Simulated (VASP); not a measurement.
# CdPd (P4/mmm) in VASP: a series of runs

The runs below take CdPd through single point, with r2SCAN.

Program: VASP 6.6.1. These are calculated values, not measurements. Logs are shortened: lines on timing, memory, paths and dates and some standing lists are left out, and cuts for length are marked.

### 1 The cell of the first run

The structure is tetragonal, space group P4/mmm (No. 123). Conventional cell: a = 3.098 Å, b = 3.098 Å, c = 3.733 Å, α = 90.00°, β = 90.00°, γ = 90.00°. Cd (site symmetry 4/mmm) has 8 Pd at 2.88 Å and 6 Cd at 3.10 to 3.73 Å within 3.8 Å. Pd (site symmetry 4/mmm) has 8 Cd at 2.88 Å and 6 Pd at 3.10 to 3.73 Å within 3.8 Å.

### 2 Single point, r2SCAN (17.91 Å³/atom)

POSCAR reads:

```
CdPd
1.0
    3.0977643220      0.0000000000      0.0000000000
    0.0000000000      3.0977643220      0.0000000000
    0.0000000000      0.0000000000      3.7332131274
Cd Pd
1 1
Direct
    0.0000000000      0.0000000000      0.0000000000
    0.5000000000      0.5000000000      0.5000000000
```

INCAR.step1 reads:

```
SYSTEM = CdPd
PREC = Accurate
ENCUT = 520
ISMEAR = 0
SIGMA = 0.1
LREAL = .False.
LASPH = .True.
NELM = 80
NBANDS = 18
GGA = PE
ALGO = Normal
EDIFF = 1E-4
LWAVE = .True.
LCHARG = .False.
```

INCAR.step2 reads:

```
SYSTEM = CdPd
PREC = Accurate
ENCUT = 520
EDIFF = 1E-7
ISMEAR = 0
SIGMA = 0.1
LREAL = .False.
LASPH = .True.
NELM = 80
ALGO = Normal
ISIF = 2
LWAVE = .False.
LCHARG = .False.
METAGGA = R2SCAN
LMIXTAU = .True.
NBANDS = 18
ISTART = 1
```

KPOINTS reads:

```
Automatic mesh
0
Gamma
  14 14 12
  0 0 0
```

Potentials or basis: VASP PAW PBE potentials, release 64 (Cd, Pd).

Launch:

```bash
> cat potpaw_PBE.64/Cd/POTCAR potpaw_PBE.64/Pd/POTCAR > POTCAR
> cp INCAR.step1 INCAR
> mpirun -np 1 vasp_std > vasp.out
> cp INCAR.step2 INCAR
> mpirun -np 1 vasp_std > vasp.out
```

OUTCAR:

```text
SYSTEM = CdPd
   PREC = Accurate
   ENCUT = 520
   EDIFF = 1E-7
   ISMEAR = 0
   LREAL = .False.
   LASPH = .True.
   NELM = 80
   ISIF = 2
   METAGGA = R2SCAN
   ISTART = 1

 ion  position               nearest neighbor table
   1  0.000  0.000  0.000-   2 2.88   2 2.88   2 2.88   2 2.88   2 2.88   2 2.88   2 2.88   2 2.88

   2  0.500  0.500  0.500-   1 2.88   1 2.88   1 2.88   1 2.88   1 2.88   1 2.88   1 2.88   1 2.88

  LATTYP: Found a simple tetragonal cell.
 ALAT       =     3.0977643220
 C/A-ratio  =     1.2051314236

  Lattice vectors:

 A1 = (   3.0977643220,   0.0000000000,   0.0000000000)
 A2 = (   0.0000000000,   3.0977643220,   0.0000000000)
 A3 = (   0.0000000000,   0.0000000000,   3.7332131274)

Analysis of symmetry for initial positions (statically):
=====================================================================
 Subroutine PRICEL returns:
 Original cell was already a primitive cell.

 Routine SETGRP: Setting up the symmetry group for a
 simple tetragonal supercell.

 Subroutine GETGRP returns: Found 16 space group operations
 (whereof 16 operations were pure point group operations)
 out of a pool of 16 trial point group operations.

The static configuration has the point symmetry D_4h.

Analysis of symmetry for dynamics (positions and initial velocities):
=====================================================================
 Subroutine PRICEL returns:
 Original cell was already a primitive cell.

 Routine SETGRP: Setting up the symmetry group for a
 simple tetragonal supercell.

 Subroutine GETGRP returns: Found 16 space group operations
 (whereof 16 operations were pure point group operations)
 out of a pool of 16 trial point group operations.

The dynamic configuration has the point symmetry D_4h.

 Subroutine INISYM returns: Found 16 space group operations
 (whereof 16 operations are pure point group operations),
 and found     1 'primitive' translations

----------------------------------------------------------------------------------------

                                     Primitive cell

  volume of cell :      35.8244

  direct lattice vectors                    reciprocal lattice vectors
     3.097764322  0.000000000  0.000000000     0.322813454  0.000000000  0.000000000
     0.000000000  3.097764322  0.000000000     0.000000000  0.322813454  0.000000000
     0.000000000  0.000000000  3.733213127     0.000000000  0.000000000  0.267865768

  length of vectors
     3.097764322  3.097764322  3.733213127     0.322813454  0.322813454  0.267865768

  position of ions in fractional coordinates (direct lattice)
     0.000000000  0.000000000  0.000000000
     0.500000000  0.500000000  0.500000000

  ion indices of the primitive-cell ions
   primitive index   ion index
                 1           1
                 2           2

----------------------------------------------------------------------------------------

 KPOINTS: Automatic mesh

Automatic generation of k-mesh.
 Grid dimensions read from file:
 generate k-points for:   14   14   12

 Generating k-lattice:

  Cartesian coordinates                     Fractional coordinates (reciprocal lattice)
     0.023058104  0.000000000  0.000000000     0.071428571  0.000000000  0.000000000
     0.000000000  0.023058104  0.000000000     0.000000000  0.071428571  0.000000000
     0.000000000  0.000000000  0.022322147     0.000000000  0.000000000  0.083333333

  Length of vectors
     0.023058104  0.023058104  0.022322147

  Shift w.r.t. Gamma in fractional coordinates (k-lattice)
     0.000000000  0.000000000  0.000000000

 Subroutine IBZKPT returns following result:
 ===========================================

 Found    252 irreducible k-points:

 Following reciprocal coordinates:
            Coordinates               Weight
  0.000000  0.000000  0.000000      1.000000
  0.071429  0.000000  0.000000      4.000000
  0.142857  0.000000  0.000000      4.000000
  0.214286  0.000000  0.000000      4.000000
  0.285714  0.000000  0.000000      4.000000
  0.357143  0.000000  0.000000      4.000000
[... 16 lines left out ...]
  0.285714  0.214286  0.000000      8.000000
  0.357143  0.214286  0.000000      8.000000
 [... further k-points ...]
   k-points           NKPTS =    252   k-points in BZ     NKDIM =    252   number of bands    NBANDS=     18
   number of dos      NEDOS =    301   number of ions     NIONS =      2
   total plane-waves  NPLWV =  16128
   dimension x,y,z NGX =    24 NGY =   24 NGZ =   28
   dimension x,y,z NGXF=    48 NGYF=   48 NGZF=   56
   ions per type =               1   1
   NGX,Y,Z   is equivalent  to a cutoff of  12.88, 12.88, 12.47 a.u.
   NGXF,Y,Z  is equivalent  to a cutoff of  25.76, 25.76, 24.94 a.u.
 SYSTEM =  CdPd
   PREC   = accura    normal or accurate (medium, high low for compatibility)
   ISTART =      1    job   : 0-new  1-cont  2-samecut
   ICHARG =      0    charge: 1-file 2-atom 10-const
   ISPIN  =      1    spin polarized calculation?
   LNONCOLLINEAR =      F non collinear calculations
   LSORBIT =      F    spin-orbit coupling
   LASPH  =      T    aspherical Exc in radial PAW
   ENCUT  =  520.0 eV  38.22 Ry    6.18 a.u.   5.76  5.76  6.94*2*pi/ulx,y,z
   NELM   =     80;   NELMIN=  2; NELMDL=  0     # of ELM steps
   EDIFF  = 0.1E-06   stopping-criterion for ELM
   LREAL  =      F    real-space projection
   EDIFFG = 0.1E-05   stopping-criterion for IOM
   NSW    =      0    number of steps for IOM
   IBRION =     -1    ionic relax: 0-MD 1-quasi-New 2-CG
   NFREE  =      0    steps in history (QN), initial steepest desc. (CG)
   ISIF   =      2    stress and relaxation
   ISYM   =      2    0-nonsym 1-usesym 2-fastsym
   POTIM  = 0.5000    time-step for ionic-motion
   TEBEG  =    0.0;   TEEND  =   0.0 temperature during run
   PSTRESS=    0.0 pullay stress
   NELECT =      22.0000    total number of electrons
   NUPDOWN=      -1.0000    fix difference up-down
   EMIN   =  10.00;   EMAX   =-10.00  energy-range for DOS
   EFERMI =   0.00;   METHOD = LEGACY
   ISMEAR =     0;   SIGMA  =   0.10  broadening in eV -4-tet -1-fermi 0-gaus
   EFERMI_NEDOS =   21; number of points for ismear=-14 and -15
   IALGO  =     38    algorithm
   IMIX   =      4    mixing-type and parameters
     AMIX     =   0.40;   BMIX     =  1.00
     AMIX_MAG =   1.60;   BMIX_MAG =  1.00
  volume/ion in A,a.u.               =      17.91       120.88
  Fermi-wavevector in a.u.,A,eV,Ry     =   1.391519  2.629590 26.345312  1.936326
  Thomas-Fermi vector in A             =   2.515350
   LORBIT       =      0    0 simple, 1 ext, 2 COOP (PROOUT), +10 PAW based schemes
   METAGGA = R2SCAN    functional components
   LHFCALC =     F    Hartree Fock is set to
   AEXX    =    0.0000 exact exchange contribution
   IVDW    =     0    specifies the selected vdW correction
   LEPSILON=     F    determine dielectric tensor
   LRPA    =     F    only Hartree local field effects (RPA)
 non-spin polarized calculation
 Gauss-broadening in eV      SIGMA  =   0.10
  energy-cutoff  :      520.00
  volume of cell :       35.82
 maximum number of plane-waves:       984
 NGX is ok and might be reduce to    24
   NGX = 11   NGY = 11   NGZ = 13

 number of electron      22.0000002 magnetization

 Free energy of the ion-electron system (eV)
  ---------------------------------------------------
  ext. energy  EPLUGINS =         0.00000000
  ---------------------------------------------------
  free energy    TOTEN  =       -43.90943512 eV

  energy without entropy =      -43.90656656  energy(sigma->0) =      -43.90800084

 E-fermi :   5.6022     XC(G=0): -12.8401

 val. band max:        5.5902997654   @ k =   0.2143   0.2143   0.4167
 cond. band min:       5.6126750556   @ k =   0.5000   0.0714   0.2500
 fundamental gap:      0.0223752902
 Fermi energy:         5.6022094175

 k-point     1 :       0.0000    0.0000    0.0000
  band No.  band energies     occupation
      1      -4.0864      2.00000
      2      -3.8772      2.00000
      3      -3.1594      2.00000
      4      -3.1594      2.00000
      5      -2.9697      2.00000
      6      -2.7838      2.00000
[... 10 lines left out ...]
     17      20.1848      0.00000
     18      22.3598      0.00000

 k-point     2 :       0.0714    0.0000    0.0000
  band No.  band energies     occupation
      1      -4.0588      2.00000
      2      -3.8495      2.00000
      3      -3.1780      2.00000
      4      -3.1531      2.00000
      5      -2.9856      2.00000
      6      -2.6935      2.00000
[... 10 lines left out ...]
     17      20.9552      0.00000
     18      22.3730      0.00000

 k-point     3 :       0.1429    0.0000    0.0000
  band No.  band energies     occupation
      1      -3.9952      2.00000
      2      -3.7625      2.00000
      3      -3.2295      2.00000
      4      -3.1351      2.00000
      5      -3.0299      2.00000
      6      -2.4179      2.00000
[... 10 lines left out ...]
     17      22.2410      0.00000
     18      22.8900      0.00000

 k-point     4 :       0.2143    0.0000    0.0000
  band No.  band energies     occupation
      1      -3.9259      2.00000
      2      -3.6243      2.00000
      3      -3.3030      2.00000
      4      -3.1090      2.00000
      5      -3.0932      2.00000
      6      -1.9507      2.00000
[... 10 lines left out ...]
     17      21.5285      0.00000
     18      21.8377      0.00000

 k-point     5 :       0.2857    0.0000    0.0000
  band No.  band energies     occupation
      1      -3.8621      2.00000
      2      -3.4682      2.00000
      3      -3.3832      2.00000
      4      -3.1624      2.00000
      5      -3.0797      2.00000
      6      -1.2990      2.00000
[... 10 lines left out ...]
     17      20.2517      0.00000
     18      20.8940      0.00000

 k-point     6 :       0.3571    0.0000    0.0000
  band No.  band energies     occupation
      1      -3.8090      2.00000
      2      -3.4542      2.00000
      3      -3.3296      2.00000
      4      -3.2239      2.00000
      5      -3.0530      2.00000
      6      -0.4967      2.00000
[... 10 lines left out ...]
     17      18.7569      0.00000
     18      20.5541      0.00000

 k-point     7 :       0.4286    0.0000    0.0000
  band No.  band energies     occupation
      1      -3.7733      2.00000
      2      -3.5027      2.00000
      3      -3.2660      2.00000
      4      -3.2351      2.00000
      5      -3.0344      2.00000
      6       0.3613      2.00000
[... 10 lines left out ...]
     17      18.9355      0.00000
     18      20.5504      0.00000

 k-point     8 :       0.5000    0.0000    0.0000
  band No.  band energies     occupation
      1      -3.7606      2.00000
      2      -3.5199      2.00000
      3      -3.2809      2.00000
      4      -3.2017      2.00000
      5      -3.0277      2.00000
      6       0.8790      2.00000
[... 10 lines left out ...]
     17      20.1988      0.00000
     18      20.5979      0.00000
[... 229 lines left out ...]
     17      18.9665      0.00000
     18      19.5238      0.00000

 k-point    20 :       0.4286    0.1429    0.0000
  band No.  band energies     occupation
      1      -3.6117      2.00000
      2      -3.5311      2.00000
      3      -3.4450      2.00000
      4      -3.2107      2.00000
      5      -3.1677      2.00000
      6       0.7366      2.00000
[... 10 lines left out ...]
     17      17.6895      0.00000
     18      18.4440      0.00000

 k-point    21 :       0.5000    0.1429    0.0000
  band No.  band energies     occupation
      1      -3.5986      2.00000
      2      -3.5495      2.00000
      3      -3.4649      2.00000
      4      -3.1775      2.00000
      5      -3.1661      2.00000
      6       1.3563      2.00000
[... 10 lines left out ...]
     17      16.5507      0.00000
     18      18.0019      0.00000

 k-point    22 :       0.2143    0.2143    0.0000
  band No.  band energies     occupation
      1      -3.5910      2.00000
      2      -3.5689      2.00000
      3      -3.3582      2.00000
      4      -3.3343      2.00000
      5      -3.2430      2.00000
      6      -1.0813      2.00000
[... 10 lines left out ...]
     17      21.2254      0.00000
     18      21.9064      0.00000

 k-point    23 :       0.2857    0.2143    0.0000
  band No.  band energies     occupation
      1      -3.5524      2.00000
      2      -3.4455      2.00000
      3      -3.4299      2.00000
      4      -3.3940      2.00000
      5      -3.2764      2.00000
      6      -0.4576      2.00000
[... 10 lines left out ...]
     17      20.1527      0.00000
     18      20.5438      0.00000

 k-point    24 :       0.3571    0.2143    0.0000
  band No.  band energies     occupation
      1      -3.5733      2.00000
      2      -3.5067      2.00000
      3      -3.4801      2.00000
      4      -3.2926      2.00000
      5      -3.2462      2.00000
      6       0.2871      2.00000
[... 10 lines left out ...]
     17      18.9745      0.00000
     18      19.0619      0.00000

 [... further k-points ...]

------------------------ aborting loop because EDIFF is reached ----------------------------------------

  FORCE on cell =-STRESS in cart. coord.  units (eV):
  Direction    XX          YY          ZZ          XY          YZ          ZX
  --------------------------------------------------------------------------------------
  -------------------------------------------------------------------------------------
  Total       -1.2358308     -1.2358308     -1.2197148      0.0000000      0.0000000     -0.0000000
  in kB      -55.2700754    -55.2700754    -54.5493194      0.0000000      0.0000000     -0.0000000
  external PRESSURE =     -55.0298234 kB  Pullay stress =       0.0000000 kB

 VOLUME and BASIS-vectors are now :
 -----------------------------------------------------------------------------
  energy-cutoff  :      520.00
  volume of cell :       35.82
      direct lattice vectors                 reciprocal lattice vectors
     3.097764322  0.000000000  0.000000000     0.322813454  0.000000000  0.000000000
     0.000000000  3.097764322  0.000000000     0.000000000  0.322813454  0.000000000
     0.000000000  0.000000000  3.733213127     0.000000000  0.000000000  0.267865768

 POSITION                                       TOTAL-FORCE (eV/Angst)
 -----------------------------------------------------------------------------------
      0.00000      0.00000      0.00000         0.000000      0.000000      0.000000
      1.54888      1.54888      1.86661         0.000000      0.000000      0.000000
 -----------------------------------------------------------------------------------
    total drift:                                0.000000      0.000000     -0.000000

  FREE ENERGIE OF THE ION-ELECTRON SYSTEM (eV)
  ---------------------------------------------------
  free  energy   TOTEN  =       -43.9094351217 eV

  energy  without entropy=      -43.9065665574  energy(sigma->0) =      -43.90800084
```

It took 2.3 min on 1 thread of Intel Xeon 6975P-C (Granite Rapids), shared host; peak memory 0.29 GiB.

What came out:

- Free energy: -43.9094 eV
- Pressure: -5.5 GPa
- Band gap on the k mesh: zero (bands 11 and 12 overlap by 5.49 eV)

Caveat: the cell stands under tension; the PAW data sets were made with another functional, which shifts forces and pressure a little.

### 3 Single point, r2SCAN (18.59 Å³/atom)

This run uses another cell than the first one, of 18.59 Å³/atom.

POSCAR reads:

```
CdPd
1.0
    3.1484218921      0.0000000000      0.0000000000
    0.0000000000      3.1484218921      0.0000000000
    0.0000000000      0.0000000000      3.7504251659
Cd Pd
1 1
Direct
    0.0000000000      0.0000000000      0.0000000000
    0.5000000000      0.5000000000      0.5000000000
```

INCAR.step1 reads:

```
ALGO     = Normal         # electronic algorithm
EDIFF    = 1E-4           # SCF threshold, eV
ENCUT    = 520            # plane-wave cutoff, eV
GGA      = PE             # functional
ISMEAR   = 0              # smearing method
LASPH    = True           # aspherical terms in the spheres
LCHARG   = False          # write CHGCAR
LREAL    = False          # projectors in reciprocal space
LWAVE    = True           # write WAVECAR
NBANDS   = 18             # bands
NELM     = 100            # most SCF steps
PREC     = Accurate       # precision mode
SIGMA    = 0.1            # smearing width, eV
```

INCAR.step2 reads:

```
ALGO     = Normal         # electronic algorithm
EDIFF    = 1E-6           # SCF threshold, eV
ENCUT    = 520            # plane-wave cutoff, eV
ISIF     = 2              # what is computed and relaxed
ISMEAR   = 0              # smearing method
ISTART   = 1            
LASPH    = True           # aspherical terms in the spheres
LCHARG   = True           # write CHGCAR
LELF     = True           # ELF
LMIXTAU  = True         
LREAL    = False          # projectors in reciprocal space
LVHAR    = True         
LWAVE    = False          # write WAVECAR
METAGGA  = R2SCAN         # meta-GGA
NBANDS   = 18             # bands
NELM     = 100            # most SCF steps
PREC     = Accurate       # precision mode
SIGMA    = 0.1            # smearing width, eV
```

KPOINTS reads:

```
k-points
0
Gamma
  14 14 12
```

Potentials or basis: VASP PAW PBE potentials, release 64 (Cd, Pd).

Launch:

```bash
> cat potpaw_PBE.64/Cd/POTCAR potpaw_PBE.64/Pd/POTCAR > POTCAR
> cp INCAR.step1 INCAR
> mpirun -np 1 vasp_std > vasp.out
> cp INCAR.step2 INCAR
> mpirun -np 1 vasp_std > vasp.out
```

It took 2 min on 1 thread of Intel Xeon 6975P-C (Granite Rapids), shared host; peak memory 0.29 GiB.

It converged, with:

| Item | Value |
| --- | --- |
| Free energy | -43.8490 eV |
| Pressure | -8.7 GPa |
| Band gap on the k mesh | zero (bands 11 and 12 overlap by 5.17 eV) |

Stress tensor (GPa, compression positive):
```
-8.72  0.00  0.00
 0.00 -8.72  0.00
 0.00  0.00 -8.52
```

Levels at points of the mesh, in eV from the Fermi level:
```
           k point  band 9  band 10  band 11  band 12  band 13  band 14
(0.00, 0.00, 0.00)   -1.79    -1.79    -1.55     3.29     8.05     8.05
(0.50, 0.00, 0.00)   -3.17    -2.38    -1.92     0.05     9.87     9.98
(0.50, 0.50, 0.00)   -2.23    -0.98     0.16     0.16     4.14     4.89
(0.00, 0.00, 0.50)   -2.32    -2.32    -1.65    -1.62    12.38    12.38
(0.50, 0.00, 0.50)   -1.83    -1.53    -1.02    -0.47     2.75     3.33
(0.50, 0.50, 0.50)   -1.65    -0.97     3.48     5.37     5.37     5.43
```

Caveat: the cell stands under tension; the PAW data sets were made with another functional, which shifts forces and pressure a little.

The gap in the log of VASP goes by the Fermi energy; the results here count the filled bands.